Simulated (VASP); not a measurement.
# A VASP study of NbAs2 (r2SCAN + rVV10): structure first, properties next, part 2 of 7

How well does r2SCAN + rVV10 reproduce what experiment finds for NbAs2? The cell is relaxed first, and properties follow on it. The start is a cell from a database of measured crystal structures.

VASP 6.6.1, plane waves and PAW; the level of theory is named at each step.

So far: The structure; Relaxing cell and atoms (r2SCAN + rVV10).

The database entry behind the starting cell differs from later determinations by our own check (b about 0.4 % long), so it need not match the best structure at ambient conditions.

## Step 2: Relaxing cell and atoms (r2SCAN + rVV10) (continued)

Level of this step: r2SCAN with rVV10; plane waves and PAW (Nb_sv, As) (VASP).

The steps of the relaxation:

```csv
step,energy less that of the first step (eV),largest force (eV/Å),pressure (GPa),volume (Å³)
1,0.0000,0.1421,0.08,108.06
2,-0.0020,0.0694,0.04,108.20
3,-0.0023,0.0393,0.00,108.28
4,-0.0026,0.0197,-0.01,108.32
5,-0.0026,0.0204,-0.01,108.32
6,-0.0027,0.0165,0.01,108.31
7,-0.0027,0.0177,0.02,108.31
8,-0.0027,0.0038,-0.03,108.34
```

```
     cell as run  before   after  change
           a (Å)   4.982   4.980  -0.0 %
           b (Å)   4.982   4.980  -0.0 %
           c (Å)   7.799   7.815  +0.2 %
           α (°)  117.50  117.55  +0.0 %
           β (°)  117.50  117.55  +0.0 %
           γ (°)   39.85   39.94  +0.2 %
volume (Å³/atom)   18.01   18.06  +0.3 %
```

The atoms that moved most (Å, as changes of fractional coordinates times the final cell):

```csv
atom,dx,dy,dz,length
As4,-0.004,0.000,0.015,0.016
As3,0.004,0.000,-0.015,0.016
```

The relaxed structure:

```xyz
6
Lattice="4.6810 -1.7011 -0.0062 4.6810 1.7011 -0.0062 -3.8374 0.0000 6.8079" Properties=species:S:1:pos:R:3 pbc="T T T"
Nb    0.7202    0.0000    1.3363
Nb    4.8043    0.0000    5.4593
As    3.3880    0.0000    0.7175
As    2.1366    0.0000    6.0781
As    6.2379    0.0000    3.2000
As   -0.7134    0.0000    3.5956
```

Numbers from this step:

| Item | Value |
| --- | --- |
| electrons | 46 |
| bands | 29 |
| irreducible k-points | 34 |
| symmetry operations | 4 |
| free energy (TOTEN) | -111.4429 eV |
| energy at zero smearing | -111.4422 eV |
| Fermi energy | 8.089 eV |
| pressure | -0.03450 GPa |
| SCF cycles over all ionic steps | 47 |

It ends with a largest force of 0.004 eV/Å and a pressure of -0.03 GPa. The volume lies +0.3 % from that of the database's start.

## Step 3: Density, ELF and potential (r2SCAN + rVV10)

A single point on the relaxed cell gives a clean self-consistent state, with density, ELF and potential written out.

Input file INCAR:

```
SYSTEM = NbAs2
PREC = Accurate
ENCUT = 400
EDIFF = 1E-06
NELM = 100
ISMEAR = 0
SIGMA = 0.05
LREAL = .FALSE.
ALGO = Normal
METAGGA = R2SCAN
LUSE_VDW = .TRUE.
IVDW_NL = 2
BPARAM = 11.95
CPARAM = 0.0093
LASPH = .TRUE.
NBANDS = 29
LORBIT = 11
LWAVE = .FALSE.
LCHARG = .TRUE.
ISIF = 2
LELF = .TRUE.
LVHAR = .TRUE.
```

Input file POSCAR:

```
NbAs2
1.0
    4.6809523374     -1.7011374916     -0.0061654394
    4.6809523374      1.7011374916     -0.0061654394
   -3.8373693139      0.0000000000      6.8079391308
Nb As
2 4
Direct
    0.1575027199      0.1575027199      0.1965739402
    0.8424972801      0.8424972801      0.8034260598
    0.4053917788      0.4053917788      0.1061321496
    0.5946082212      0.5946082212      0.8938678504
    0.8596096323      0.8596096323      0.4715969681
    0.1403903677      0.1403903677      0.5284030319
```

Input file KPOINTS:

```
Automatic mesh
0
Gamma
6 6 3
0 0 0
```

The projector-augmented-wave data sets are Nb_sv and As (PBE family, release 64).

On the command line:

```bash
$ mpirun -np 4 vasp_std
```

What it wrote:

```text
[banner, memory and clock lines left out]
running    4 mpi-ranks, on    1 nodes
 distrk:  each k-point on    4 cores,    1 groups
 distr:  one band on    1 cores,    4 groups

 POSCAR found type information on POSCAR NbAs
 POSCAR found :  2 types and       6 ions
 [... a notice as in an earlier step ...]

 [... a notice as in an earlier step ...]

 LDA part: xc-table for (None), standard interpolation
|                                                                             |
|           W    W    AA    RRRRR   N    N  II  N    N   GGGG   !!!           |
|           W    W   A  A   R    R  NN   N  II  NN   N  G    G  !!!           |
|           W    W  A    A  R    R  N N  N  II  N N  N  G       !!!           |
|           W WW W  AAAAAA  RRRRR   N  N N  II  N  N N  G  GGG   !            |
|           WW  WW  A    A  R   R   N   NN  II  N   NN  G    G                |
|           W    W  A    A  R    R  N    N  II  N    N   GGGG   !!!           |
|                                                                             |
|     The number of bands has been changed from the values supplied in        |
|     The orbitals not found in the WAVECAR file will be initialized with     |
|     random numbers, which is usually adequate. For correlated               |
|     calculations, however, you should redo the groundstate calculation.     |
|     I found NBANDS = 29. Now, NBANDS = 32.                                  |
|                                                                             |

 POSCAR, INCAR and KPOINTS ok, starting setup
 FFT: planning ... GRIDC
 FFT: planning ... GRID_SOFT
 FFT: planning ... GRID
 WAVECAR not read
 entering main loop
       N       E                     dE             d eps       ncg     rms          rms(c)
Total rVV10 correction in eV:      0.7577604    53.8616606
DAV:   1     0.257433387749E+03    0.25743E+03   -0.20630E+04  2208   0.115E+03
DAV:   2    -0.977855696006E+02   -0.35522E+03   -0.34181E+03  2912   0.397E+02
DAV:   3    -0.124729318455E+03   -0.26944E+02   -0.26411E+02  3536   0.833E+01
DAV:   4    -0.127609117552E+03   -0.28798E+01   -0.28620E+01  3576   0.236E+01
DAV:   5    -0.127679774899E+03   -0.70657E-01   -0.70635E-01  3280   0.359E+00    0.151E+01
Total rVV10 correction in eV:      0.7394381    53.8616607
DAV:   6    -0.111331213361E+03    0.16349E+02   -0.97820E+00  3624   0.249E+01    0.381E+00
Total rVV10 correction in eV:      0.7376635    53.8616607
DAV:   7    -0.111407360292E+03   -0.76147E-01   -0.42652E-01  2872   0.383E+00    0.235E+00
Total rVV10 correction in eV:      0.7378228    53.8616607
DAV:   8    -0.111439700727E+03   -0.32340E-01   -0.12066E-01  3064   0.243E+00    0.610E-01
Total rVV10 correction in eV:      0.7390724    53.8616607
DAV:   9    -0.111442545495E+03   -0.28448E-02   -0.17926E-02  3688   0.807E-01    0.285E-01
Total rVV10 correction in eV:      0.7396388    53.8616607
DAV:  10    -0.111442914325E+03   -0.36883E-03   -0.20238E-03  2776   0.242E-01    0.143E-01
Total rVV10 correction in eV:      0.7401326    53.8616607
DAV:  11    -0.111443192955E+03   -0.27863E-03   -0.49023E-04  3112   0.146E-01    0.510E-02
Total rVV10 correction in eV:      0.7402126    53.8616607
DAV:  12    -0.111443195692E+03   -0.27370E-05   -0.49490E-05  3328   0.446E-02    0.118E-02
Total rVV10 correction in eV:      0.7402504    53.8616607
DAV:  13    -0.111443198211E+03   -0.25196E-05   -0.59840E-06  2752   0.191E-02    0.419E-03
Total rVV10 correction in eV:      0.7402486    53.8616607
DAV:  14    -0.111443197585E+03    0.62596E-06   -0.61725E-07  1864   0.512E-03
Total rVV10 correction in eV:      0.7402521    53.8616607
Total rVV10 correction in eV:      0.7402518    53.8616607
   1 F= -.11144320E+03 E0= -.11144251E+03  d E =-.137101E-02
```

Elapsed: 78 s, on 4 MPI ranks of Intel Xeon Platinum 8488C (Sapphire Rapids), shared host; peak memory 0.91 GiB.

Parts of OUTCAR (step 3):

```text
  LATTYP: Found a base centered monoclinic cell.
 ALAT       =     9.3619127955
 B/A-ratio  =     0.3634166497
 C/A-ratio  =     0.8347599308
 COS(beta)  =    -0.4921762905

The static configuration has the point symmetry C_2h.

 Found     34 irreducible k-points:

   k-points           NKPTS =     34   k-points in BZ     NKDIM =     34   number of bands    NBANDS=     32

   ENCUT  =  400.0 eV  29.40 Ry    5.42 a.u.   8.12  8.12 12.74*2*pi/ulx,y,z

   NELECT =      46.0000    total number of electrons

 E-fermi :   8.0890

 k-point     1 :       0.0000    0.0000    0.0000
  band No.  band energies     occupation
    ...
     19       6.2209      2.00000
     20       6.2783      2.00000
     21       6.9552      2.00000
     22       7.1350      2.00000
     23       7.8370      2.00000
     24       8.9751      0.00000
     25       9.4930      0.00000
     26      10.0461      0.00000
     27      11.0625      0.00000
     28      11.3223      0.00000
    ...

 k-point     2 :       0.1667   -0.0000    0.0000
  band No.  band energies     occupation
    ...
     19       5.8845      2.00000
     20       6.1641      2.00000
     21       6.5245      2.00000
     22       6.7189      2.00000
     23       7.6206      2.00000
     24       9.2318      0.00000
     25       9.3498      0.00000
     26      10.1550      0.00000
     27      10.5809      0.00000
     28      11.1831      0.00000
    ...

  Total       -0.0350111     -0.0188144     -0.0225258      0.0000000      0.0000000      0.0133070
  in kB       -0.5177490     -0.2782297     -0.3331154      0.0000000      0.0000000      0.1967860
  external PRESSURE =      -0.3763647 kB  Pullay stress =       0.0000000 kB

 POSITION                                       TOTAL-FORCE (eV/Angst)
 -----------------------------------------------------------------------------------
      0.72020      0.00000      1.33632        -0.000343      0.000000     -0.002624
      4.80434      0.00000      5.45929         0.000343      0.000000      0.002624
      3.38797      0.00000      0.71754        -0.001917      0.000000     -0.003213
      2.13656      0.00000      6.07807         0.001917      0.000000      0.003213
      6.23789      0.00000      3.20000        -0.003731      0.000000     -0.001710
     -0.71336      0.00000      3.59560         0.003731      0.000000      0.001710
 -----------------------------------------------------------------------------------
    total drift:                                0.000000     -0.000000     -0.000000

  FREE ENERGIE OF THE ION-ELECTRON SYSTEM (eV)
  ---------------------------------------------------
  free  energy   TOTEN  =      -111.4431975853 eV

  energy  without entropy=     -111.4418265724  energy(sigma->0) =     -111.44251208

 total charge
# of ion       s       p       d       tot
------------------------------------------
    1        2.154   6.021   2.437  10.613
    2        2.154   6.021   2.437  10.613
    3        1.227   1.562   0.058   2.847
    4        1.227   1.562   0.058   2.847
    5        1.236   1.531   0.065   2.832
    6        1.236   1.531   0.065   2.832
--------------------------------------------------
tot          9.234  18.230   5.121  32.584

[... 3 parts as in an earlier step ...]

[... 7 further parts left out ...]
```

This step gave:

| Property | Result |
| --- | --- |
| SCF cycles | 14 |
| bands | 32 |
| free energy (TOTEN) | -111.4432 eV |
| energy at zero smearing | -111.4425 eV |
| pressure | -0.03764 GPa |

Valence electrons inside each PAW sphere by angular momentum. Sphere charges, by row:

```csv
atom,s (e),p (e),d (e),tot (e)
Nb1,2.154,6.021,2.437,10.61
Nb2,2.154,6.021,2.437,10.61
As3,1.227,1.562,0.058,2.847
As4,1.227,1.562,0.058,2.847
As5,1.236,1.531,0.065,2.832
As6,1.236,1.531,0.065,2.832
```

Electrostatic potential energy in the ac plane of the conventional cell at fractional y = 0.000, with atoms of Nb and As within 0.2 Å of it. With pseudopotentials it is smooth inside the atoms' cores, unlike the true potential.

Values in eV, 11 rows by 16 columns, each cell a mean:
```
 -1   1   2   2   0  -5  -3   0 -17 -33 -41 -14  -2 -13 -22 -10
  0   3   3   3   2   1   1  -4 -38 -30 -28  -5 -28 -57 -58 -21
  2   3   3   2   1   1   2  -2 -16 -13  -1 -10 -53 -61 -41  -5
  2   1  -9 -12  -2   2   3   3   2   3   1  -6 -25 -21  -5   0
 -3 -25 -33 -40  -6   2   3   3   4   3   2   1  -2 -15 -29 -15
-13 -40 -30 -23   0   2   3   3   3   3   3   1 -20 -30 -34 -21
 -6 -18 -12  -4  -1   2   3   4   3   3   3  -2 -30 -37 -24  -3
  1  -5 -28 -39 -16   0   2   1   1   3   2   0  -4  -4   1   3
 -3 -38 -61 -59 -18  -3 -19 -28  -8   1   1   1   3   3   3   3
-11 -49 -54 -28  -5 -27 -25 -39  -9   1   1   2   3   3   3   1
 -4 -12  -8  -1  -6 -38 -35 -18  -1  -6 -14  -5   2   2   1   0
```
Columns run along a (9.4 Å; values clipped at the 3rd and 97th percentile), rows up along c (7.8 Å), edges of the conventional cell, whose origin can differ from the input's. Atoms in or near the plane, at fractional coordinates: Nb at (0.16, 0.20), Nb at (0.84, 0.80), As at (0.41, 0.11), As at (0.59, 0.89), As at (0.86, 0.47), As at (0.14, 0.53).

Valence density in the ac plane of the conventional cell at fractional y = 0.000, with atoms of Nb and As within 0.2 Å of it. It is the smooth field of the valence electrons, not physical close to the nuclei.

Ten steps, logarithmic in the rise over the least value, from '_' (-0.2 e/Å³) to '@' (6.8 e/Å³), each cell a mean:
```
====----------====++========++++==++++==----========
====----------============++==::::++++====++**##**==
==----------------==--====++==..==++++==**%%@@%%##++
----------------------==++++====++++==++%%@@@@@@##==
----------------------====++++++======**%%@@@@%%++--
----------======--------========----==**%%%%%%**==--
------==========--------------------==++****++====--
----====++++++==--------------------==========++====
====++====++++==----------------------======++++++==
++++==....======----------------------====++++==++++
++++==--==++==------------------------==++==__--++++
==++++++++====------------------------==++--::==++==
====++++++======--------------------====++++++++====
--======++++++==--------------------====++++====----
----==++######++==------------------========--------
--==**%%@@@@##++==============--------==------------
--++##@@@@@@##====++++++++++====--------------------
==**%%@@@@%%++==++++==--++++====--------------------
==**##%%##++====++==__::++============------------==
==++++++========++==--==++============------------==
========----====++++++++======++++++====--------====
```
Columns run along a (9.4 Å), rows up along c (7.8 Å), edges of the conventional cell, whose origin can differ from the input's. Atoms in or near the plane, at fractional coordinates: Nb at (0.16, 0.20), Nb at (0.84, 0.80), As at (0.41, 0.11), As at (0.59, 0.89), As at (0.86, 0.47), As at (0.14, 0.53).

ELF in the ac plane of the conventional cell at fractional y = 0.000, with atoms of Nb and As within 0.2 Å of it. It is the smooth field of the valence electrons, not physical close to the nuclei.

Values, 11 rows by 16 columns, each cell a mean:
```
0.31 0.31 0.14 0.14 0.52 0.76 0.60 0.36 0.55 0.59 0.69 0.74 0.32 0.23 0.35 0.27
0.20 0.18 0.06 0.10 0.34 0.43 0.39 0.65 0.74 0.64 0.84 0.65 0.47 0.65 0.67 0.33
0.10 0.06 0.13 0.34 0.41 0.33 0.44 0.70 0.77 0.78 0.62 0.31 0.65 0.66 0.54 0.17
0.24 0.28 0.63 0.80 0.67 0.27 0.16 0.23 0.26 0.26 0.20 0.21 0.38 0.44 0.54 0.52
0.65 0.68 0.64 0.71 0.48 0.12 0.06 0.04 0.05 0.15 0.29 0.24 0.38 0.77 0.85 0.77
0.81 0.71 0.65 0.66 0.29 0.19 0.17 0.07 0.05 0.12 0.15 0.23 0.60 0.61 0.62 0.80
0.69 0.84 0.76 0.39 0.21 0.28 0.19 0.06 0.04 0.06 0.09 0.41 0.75 0.72 0.66 0.54
0.35 0.44 0.48 0.51 0.31 0.19 0.36 0.41 0.38 0.27 0.24 0.56 0.75 0.61 0.24 0.13
0.13 0.50 0.66 0.67 0.39 0.64 0.83 0.79 0.78 0.54 0.32 0.34 0.27 0.11 0.06 0.11
0.25 0.62 0.63 0.45 0.59 0.84 0.60 0.66 0.65 0.40 0.48 0.47 0.16 0.07 0.18 0.26
0.25 0.26 0.18 0.21 0.63 0.74 0.66 0.55 0.34 0.58 0.79 0.65 0.23 0.12 0.25 0.32
```
Columns run along a (9.4 Å), rows up along c (7.8 Å), edges of the conventional cell, whose origin can differ from the input's. Atoms in or near the plane, at fractional coordinates: Nb at (0.16, 0.20), Nb at (0.84, 0.80), As at (0.41, 0.11), As at (0.59, 0.89), As at (0.86, 0.47), As at (0.14, 0.53).

In this run the pressure is -0.04 GPa, small enough to go on.

(Part 2 of 7 ends here.)

[Lines on the potential files, build, host, timing and source positions are cut from VASP's logs without a mark.]

[Logs are printed without paths, hosts, clocks, repeated set-up lines and the standing remarks that a program may print on its own settings, such as how far it seeks lower states.]

[Hosts, paths, dates, database ids (printed as entryN), source tags and the programs' standing remarks are cut or masked in the printed files.]

[A measured line is paired with the nearest computed mode of its activity, which favours agreement.]

[In band tables of VASP the shares of atoms and orbitals are scaled to a sum of 1 inside the atoms' spheres.]
